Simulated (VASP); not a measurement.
# Cu2O (Cuprite): what each functional gives, and what it costs, part 6 of 6

How far up the ladder of functionals must one climb to get the gap of Cu2O (Cuprite) right? The start is a cell from a database of measured crystal structures.

VASP 6.6.1, plane waves and PAW; the level of theory is named at each step.

So far, least gap on mesh and path (eV): step 2 (bands, level LDA) 0.531; step 5 (bands, level r2SCAN) 0.752; step 6 (bands, level TB-mBJ) 0.788; step 7 (bands, level LAK) 0.919; step 9 (bands, level HSE06) 2.04.

## 11. Bands with r2SCAN-EpsX, ε∞ used 8.989

This step: r2SCAN-EpsX, exact-exchange share 1/8.989; plane waves and PAW (Cu, O) (VASP 6.6.1).

Here the share of exact exchange is set to the inverse of the computed dielectric constant, since screening weakens exchange.

Contents of INCAR:

```
SYSTEM = Cu2O
PREC = Accurate
ENCUT = 520
EDIFF = 1E-06
NELM = 100
ISMEAR = 0
SIGMA = 0.02
LREAL = .FALSE.
ALGO = Normal
LHFCALC = .TRUE.
AEXX = 0.111
METAGGA = R2SCAN
LASPH = .TRUE.
NBANDS = 34
PRECFOCK = Fast
HFRCUT = -1
LORBIT = 11
LWAVE = .FALSE.
LCHARG = .FALSE.
KPAR = 2
```

Contents of POSCAR:

```
Cu2O
1.0
    4.2685000000      0.0000000000      0.0000000000
    0.0000000000      4.2685000000      0.0000000000
    0.0000000000      0.0000000000      4.2685000000
Cu O
4 2
Direct
    0.2500000000      0.2500000000      0.2500000000
    0.2500000000      0.7500000000      0.7500000000
    0.7500000000      0.7500000000      0.2500000000
    0.7500000000      0.2500000000      0.7500000000
    0.0000000000      0.0000000000      0.0000000000
    0.5000000000      0.5000000000      0.5000000000
```

Contents of KPOINTS:

```
Automatic mesh
0
Gamma
3 3 3
0 0 0
```

Contents of KPOINTS_OPT:

```
Line mode
6
Line-mode
Reciprocal
  0.00000000   0.00000000   0.00000000 GAMMA
  0.00000000   0.50000000   0.00000000 X

  0.00000000   0.50000000   0.00000000 X
  0.50000000   0.50000000   0.00000000 M

  0.50000000   0.50000000   0.00000000 M
  0.00000000   0.00000000   0.00000000 GAMMA

  0.00000000   0.00000000   0.00000000 GAMMA
  0.50000000   0.50000000   0.50000000 R

  0.50000000   0.50000000   0.50000000 R
  0.00000000   0.50000000   0.00000000 X

  0.50000000   0.50000000   0.00000000 M
  0.50000000   0.50000000   0.50000000 R
```

The projector-augmented-wave data sets are Cu and O (PBE family, release 64).

Run with:

```sh
> mpirun -np 8 vasp_std
```

Numbers of over 12 decimals in the logs are rounded to 6 here.

What it wrote:

```text
[banner, memory and clock lines left out]
running    8 mpi-ranks, on    1 nodes
[...]
[... a notice as in an earlier step ...]

 [... a notice as in an earlier step ...]

 LDA part: xc-table for (None), standard interpolation
 [... a notice as in an earlier step ...]

 found WAVECAR, reading the header
  number of bands has changed, file:    34 present:    36
  trying to continue reading WAVECAR, but it might fail
 POSCAR, INCAR and KPOINTS ok, starting setup
[...]
HFRCUT set to (new)   7.943898
 reading WAVECAR
 random initialization beyond band           34
 the WAVECAR file was read successfully
 initial charge from wavefunction
 entering main loop
       N       E                     dE             d eps       ncg     rms          rms(c)
DAV:   1    -0.580807685465E+02   -0.58081E+02   -0.25289E+00   360   0.279E+01    0.350E+00
DAV:   2    -0.578337087473E+02    0.24706E+00   -0.18337E+00   360   0.269E+01    0.865E-01
DAV:   3    -0.578539242795E+02   -0.20216E-01   -0.12673E-01   444   0.670E+00    0.342E-01
[...]
1 F= -.57856848E+02 E0= -.57856848E+02  d E =-.285764E-14
 Start KPOINTS_OPT (optional k-point list driver)
k-point batch [1-4\36]
       N       E                     dE             ncg
DAV:   1     0.234583206189E+04    0.13454E+04      288
DAV:   2     0.265355432648E+03   -0.20805E+04      288
DAV:   3    -0.986459595914E+02   -0.36400E+03      344
DAV:   4    -0.129930081767E+03   -0.31284E+02      420
DAV:   5    -0.130571572708E+03   -0.64149E+00      424
DAV:   6    -0.130577320232E+03   -0.57475E-02      416
DAV:   7    -0.130577424669E+03   -0.10444E-03      416
DAV:   8    -0.130577428853E+03   -0.41837E-05      312
DAV:   9    -0.130577429097E+03   -0.24421E-06      296
[...]
k-point batch [33-36\36]
       N       E                     dE             ncg
DAV:   1     0.231490433433E+04   -0.56152E+04      288
DAV:   2     0.222989426043E+03   -0.20919E+04      292
DAV:   3    -0.113041966375E+03   -0.33603E+03      344
DAV:   4    -0.137908410742E+03   -0.24866E+02      364
DAV:   5    -0.138389939212E+03   -0.48153E+00      336
DAV:   6    -0.138399000615E+03   -0.90614E-02      332
DAV:   7    -0.138399290836E+03   -0.29022E-03      368
DAV:   8    -0.138399303913E+03   -0.13078E-04      288
DAV:   9    -0.138399304652E+03   -0.73898E-06      192
```

It took 2.9 min on 8 MPI ranks of Intel Xeon 6975P-C (Granite Rapids), shared host; peak memory 1.4 GiB; 23 min of CPU time.

Parts of OUTCAR (step 11):

```text
 POSITION                                       TOTAL-FORCE (eV/Angst)
 -----------------------------------------------------------------------------------
      1.06713      1.06713      1.06713         0.000000      0.000000     -0.000000
      1.06713      3.20138      3.20138        -0.000000     -0.000000     -0.000000
      3.20138      3.20138      1.06713        -0.000000      0.000000      0.000000
      3.20138      1.06713      3.20138         0.000000     -0.000000     -0.000000
      0.00000      0.00000      0.00000         0.000000      0.000000      0.000000
      2.13425      2.13425      2.13425         0.000000     -0.000000      0.000000
 -----------------------------------------------------------------------------------
    total drift:                               -0.000001      0.000175      0.000037

  FREE ENERGIE OF THE ION-ELECTRON SYSTEM (eV)
  ---------------------------------------------------
  free  energy   TOTEN  =       -57.8568477627 eV

  energy  without entropy=      -57.8568477627  energy(sigma->0) =      -57.85684776

[... 2 parts as in an earlier step ...]

[... 1 further part left out ...]
[key lines of the parts left out:]
E-fermi :   4.0411
```

The k-mesh is coarse for unscreened exact exchange, which converges slowly with it. The share of exact exchange rests on that dielectric constant; a constant that is too large makes it too small.

Electronic bands along the path, in eV, zero at the valence-band top; v1 is the highest filled band, c1 the lowest empty one:

```csv
point,v4,v3,v2,v1,c1,c2,c3,c4
Γ,-1.94,0.00,0.00,0.00,1.73,2.39,2.39,9.65
0.40 of the way,-1.97,-1.03,-0.09,-0.09,2.09,2.99,3.46,8.99
X,-1.50,-1.50,-0.35,-0.35,3.53,3.53,5.47,5.47
0.60 of the way,-1.55,-1.55,-0.57,-0.57,3.41,3.41,5.18,5.18
M,-1.52,-1.52,-0.67,-0.67,3.14,3.14,5.20,5.20
0.60 of the way,-1.91,-1.16,-0.49,-0.18,2.40,3.52,3.96,7.59
Γ,-1.94,0.00,0.00,0.00,1.73,2.39,2.39,9.65
0.60 of the way,-1.54,-0.93,-0.93,-0.59,3.44,4.39,4.39,5.59
R,-0.91,-0.66,-0.66,-0.66,3.65,3.65,3.65,6.39
0.60 of the way,-1.68,-1.40,-0.57,-0.54,3.54,3.97,4.55,5.77
X,-1.50,-1.50,-0.35,-0.35,3.53,3.53,5.47,5.47
jump to M,-1.52,-1.52,-0.67,-0.67,3.14,3.14,5.20,5.20
0.60 of the way,-0.99,-0.99,-0.82,-0.67,3.13,4.29,4.29,5.25
R,-0.91,-0.66,-0.66,-0.66,3.65,3.65,3.65,6.39
```

Of the projections kept (Cu, O), the largest for each band there; the rest of the weight can lie on other orbitals:

```csv
point,v4,v3,v2,v1,c1,c2,c3,c4
Γ,Cu 1.00,Cu 0.86,Cu 0.86,Cu 0.86,Cu 0.87,Cu 1.00,Cu 1.00,Cu 0.65
X,Cu 0.82,Cu 0.82,Cu 0.87,Cu 0.87,Cu 0.66,Cu 0.66,Cu 1.00,Cu 1.00
M,Cu 0.82,Cu 0.82,Cu 0.87,Cu 0.87,Cu 0.89,Cu 0.89,Cu 0.54,Cu 0.54
Γ,Cu 1.00,Cu 0.86,Cu 0.86,Cu 0.86,Cu 0.87,Cu 1.00,Cu 1.00,Cu 0.65
R,Cu 0.98,Cu 0.92,Cu 0.92,Cu 0.92,Cu 0.58,Cu 0.58,Cu 0.58,Cu 0.66
X,Cu 0.82,Cu 0.82,Cu 0.87,Cu 0.87,Cu 0.66,Cu 0.66,Cu 1.00,Cu 1.00
```

The gap is 1.73 eV, direct at Γ. Against LDA that is +1.20 eV; this run took 15 times the core time, on fewer points of the path. The direct gap lies -0.44 eV from the measured 2.17 eV.

## 12. Bands with B3LYP

This step: B3LYP; plane waves and PAW (Cu, O) (VASP 6.6.1).

B3LYP, with a fifth of exact exchange, was fitted to molecules.

Edit INCAR of step 11 so:

```diff
@@ -10,4 +10,7 @@
 LHFCALC = .TRUE.
-AEXX = 0.111
-METAGGA = R2SCAN
+AEXX = 0.2
+GGA = B3
+AGGAX = 0.72
+AGGAC = 0.81
+ALDAC = 0.19
 LASPH = .TRUE.
```

POSCAR is that of step 11.

KPOINTS is that of step 11.

KPOINTS_OPT is that of step 11.

Run with:

```sh
> mpirun -np 8 vasp_std
```

What it wrote:

```text
[banner, memory and clock lines left out]
running    8 mpi-ranks, on    1 nodes
[...]
[... a notice as in an earlier step ...]

 [... a notice as in an earlier step ...]

 LDA part: xc-table for (Slater(with rela. corr.)+VWN3), standard interpolation
 [... a notice as in an earlier step ...]

 found WAVECAR, reading the header
  number of bands has changed, file:    34 present:    36
  trying to continue reading WAVECAR, but it might fail
 POSCAR, INCAR and KPOINTS ok, starting setup
[...]
HFRCUT set to (new)   7.943898
 reading WAVECAR
 random initialization beyond band           34
 the WAVECAR file was read successfully
 initial charge from wavefunction
 entering main loop
       N       E                     dE             d eps       ncg     rms          rms(c)
DAV:   1    -0.305404106637E+02   -0.30540E+02   -0.19271E+00   424   0.263E+01    0.323E+00
DAV:   2    -0.303381668172E+02    0.20224E+00   -0.14603E+00   356   0.227E+01    0.640E-01
[...]
1 F= -.30364929E+02 E0= -.30364929E+02  d E =-.808612E-40
 Start KPOINTS_OPT (optional k-point list driver)
k-point batch [1-4\36]
       N       E                     dE             ncg
DAV:   1     0.243073432234E+04    0.14303E+04      288
DAV:   2     0.227058978726E+03   -0.22037E+04      288
DAV:   3    -0.160553247523E+03   -0.38761E+03      372
DAV:   4    -0.193730827357E+03   -0.33178E+02      428
DAV:   5    -0.194519263645E+03   -0.78844E+00      448
DAV:   6    -0.194525756487E+03   -0.64928E-02      440
DAV:   7    -0.194525830302E+03   -0.73815E-04      408
DAV:   8    -0.194525832761E+03   -0.24593E-05      320
DAV:   9    -0.194525832869E+03   -0.10722E-06      256
[...]
k-point batch [33-36\36]
       N       E                     dE             ncg
DAV:   1     0.238113302893E+04   -0.55490E+04      288
DAV:   2     0.180558116024E+03   -0.22006E+04      292
DAV:   3    -0.172814395946E+03   -0.35337E+03      368
DAV:   4    -0.202277683690E+03   -0.29463E+02      376
DAV:   5    -0.202970038084E+03   -0.69235E+00      352
DAV:   6    -0.202981025028E+03   -0.10987E-01      360
DAV:   7    -0.202981235289E+03   -0.21026E-03      352
DAV:   8    -0.202981243904E+03   -0.86145E-05      296
DAV:   9    -0.202981244247E+03   -0.34376E-06      184
```

Wall time 2.9 min (8 MPI ranks); peak memory 1.5 GiB; 23 min of CPU time.

From OUTCAR (step 12):

```text
 POSITION                                       TOTAL-FORCE (eV/Angst)
 -----------------------------------------------------------------------------------
      1.06713      1.06713      1.06713         0.000000      0.000000     -0.000000
      1.06713      3.20138      3.20138        -0.000000     -0.000000     -0.000000
      3.20138      3.20138      1.06713        -0.000000      0.000000     -0.000000
      3.20138      1.06713      3.20138         0.000000      0.000000      0.000000
      0.00000      0.00000      0.00000        -0.000000     -0.000000      0.000000
      2.13425      2.13425      2.13425         0.000000     -0.000000     -0.000000
 -----------------------------------------------------------------------------------
    total drift:                                0.000092      0.000087      0.000053

  FREE ENERGIE OF THE ION-ELECTRON SYSTEM (eV)
  ---------------------------------------------------
  free  energy   TOTEN  =       -30.3649288743 eV

  energy  without entropy=      -30.3649288743  energy(sigma->0) =      -30.36492887

[... 2 parts as in an earlier step ...]

[... 1 further part left out ...]
[key lines of the parts left out:]
E-fermi :   3.8678
```

Electronic bands along the path, in eV, zero at the valence-band top; v1 is the highest filled band, c1 the lowest empty one:

```csv
point,v4,v3,v2,v1,c1,c2,c3,c4
Γ,-2.12,0.00,0.00,0.00,2.47,3.09,3.09,10.34
0.40 of the way,-2.15,-1.01,-0.10,-0.10,2.83,3.68,4.12,9.68
X,-1.61,-1.61,-0.34,-0.34,4.27,4.27,6.17,6.17
0.60 of the way,-1.66,-1.66,-0.57,-0.57,4.15,4.15,5.91,5.91
M,-1.63,-1.63,-0.69,-0.69,3.87,3.87,5.94,5.94
0.60 of the way,-2.02,-1.17,-0.49,-0.18,3.14,4.21,4.63,8.30
Γ,-2.12,0.00,0.00,0.00,2.47,3.09,3.09,10.34
0.60 of the way,-1.62,-0.98,-0.98,-0.58,4.17,5.09,5.09,6.33
R,-0.92,-0.70,-0.70,-0.70,4.36,4.36,4.36,7.12
0.60 of the way,-1.79,-1.48,-0.59,-0.52,4.26,4.72,5.25,6.48
X,-1.61,-1.61,-0.34,-0.34,4.27,4.27,6.17,6.17
jump to M,-1.63,-1.63,-0.69,-0.69,3.87,3.87,5.94,5.94
0.60 of the way,-1.05,-1.05,-0.82,-0.71,3.84,5.01,5.01,6.00
R,-0.92,-0.70,-0.70,-0.70,4.36,4.36,4.36,7.12
```

Of the projections kept (Cu, O), the largest for each band there; the rest of the weight can lie on other orbitals:

```csv
point,v4,v3,v2,v1,c1,c2,c3,c4
Γ,Cu 1.00,Cu 0.86,Cu 0.86,Cu 0.86,Cu 0.86,Cu 1.00,Cu 1.00,Cu 0.65
X,Cu 0.79,Cu 0.79,Cu 0.86,Cu 0.86,Cu 0.65,Cu 0.65,Cu 1.00,Cu 1.00
M,Cu 0.79,Cu 0.79,Cu 0.86,Cu 0.86,Cu 0.88,Cu 0.88,Cu 0.53,Cu 0.53
Γ,Cu 1.00,Cu 0.86,Cu 0.86,Cu 0.86,Cu 0.86,Cu 1.00,Cu 1.00,Cu 0.65
R,Cu 0.98,Cu 0.91,Cu 0.91,Cu 0.91,Cu 0.59,Cu 0.59,Cu 0.59,Cu 0.65
X,Cu 0.79,Cu 0.79,Cu 0.86,Cu 0.86,Cu 0.65,Cu 0.65,Cu 1.00,Cu 1.00
```

The gap is 2.47 eV, direct at Γ. Against LDA that is +1.94 eV; this run took 15 times the core time, on fewer points of the path. The direct gap lies +0.30 eV from the measured 2.17 eV.

## 13. The ladder as a table

This step: ladder of functionals on one cell; plane waves and PAW (VASP 6.6.1).

Derived from the runs above.

A gap of 0 means none; cost is the wall time of each run, as given at its step, times its ranks, without the set-up around it. Results by level, by row:

```csv
level,gap (eV),least direct gap (eV),pressure (GPa),cost (core minutes)
LDA,0.531,0.531,-7.46,1.52
PBEsol,0.49,0.49,-2.77,1.68
PBE,0.525,0.526,3.66,1.68
r2SCAN,0.752,0.752,-0.47,4.8
TB-mBJ,0.788,0.788,-,3.2
LAK,0.919,0.919,6.84,5.33
HSE06,2.036,2.036,-,24
r2SCAN-EpsX,1.73,1.73,-,23.2
B3LYP,2.47,2.47,-,23.1
```

## 14. Results

| Item | Value |
| --- | --- |
| gap, LDA | 0.531 eV |
| gap, PBEsol | 0.490 eV |
| gap, PBE | 0.525 eV |
| gap, r2SCAN | 0.752 eV |
| gap, TB-mBJ | 0.788 eV |
| gap, LAK | 0.919 eV |
| gap, HSE06 | 2.04 eV |
| gap, r2SCAN-EpsX | 1.73 eV |
| gap, B3LYP | 2.47 eV |

For Cu2O (Cuprite) the functional decides between a gap of 0.490 eV (PBEsol) and 2.47 eV (B3LYP), while across these levels the cost spans a factor of 16. The cheapest level whose direct gap lies within 0.15 eV of experiment (a bound picked here) is HSE06, at 24 core minutes. HSE06 moves the gap by +1.51 eV from PBE, at about 14 times the core time, though on fewer points of the path. On r2SCAN the gap grows with the share of exact exchange: 0.75 eV at none, 1.73 eV at 0.11. TB-mBJ lands -1.25 eV from HSE06 at 13 % of its cost. All levels use one geometry and one mesh, kept coarse to afford the hybrids, so no gap here is fully converged. Costs come from a shared host, and the hybrids use PRECFOCK = Fast. These are single-particle gaps of a static lattice, without excitons or temperature.

Calculation against experiment:

```
                  quantity  measured           PBEsol              PBE           r2SCAN           TB-mBJ            HSE06      r2SCAN-EpsX            B3LYP
band gap (direct gap) (eV)      2.17  0.49 (-1.68 eV)  0.53 (-1.64 eV)  0.75 (-1.42 eV)  0.79 (-1.38 eV)  2.04 (-0.13 eV)  1.73 (-0.44 eV)  2.47 (+0.30 eV)
```

Measured values from arxiv:2103.03167 (2021).

How well it matches: For the band gap, of the levels listed nearest comes HSE06 (-0.13 eV, good agreement) and farthest PBEsol (-1.68 eV, a clear miss). Zero-point and thermal motion shift the measured gap.

[Lines on the potential files, build, host, timing and source positions are cut from VASP's logs without a mark.]

[Logs are printed without paths, hosts, clocks, repeated set-up lines and the standing remarks that a program may print on its own settings, such as how far it seeks lower states.]

[Hosts, paths, dates, database ids (printed as entryN), source tags and the programs' standing remarks are cut or masked in the printed files.]

[A measured line is paired with the nearest computed mode of its activity, which favours agreement.]

[In band tables of VASP the shares of atoms and orbitals are scaled to a sum of 1 inside the atoms' spheres.]
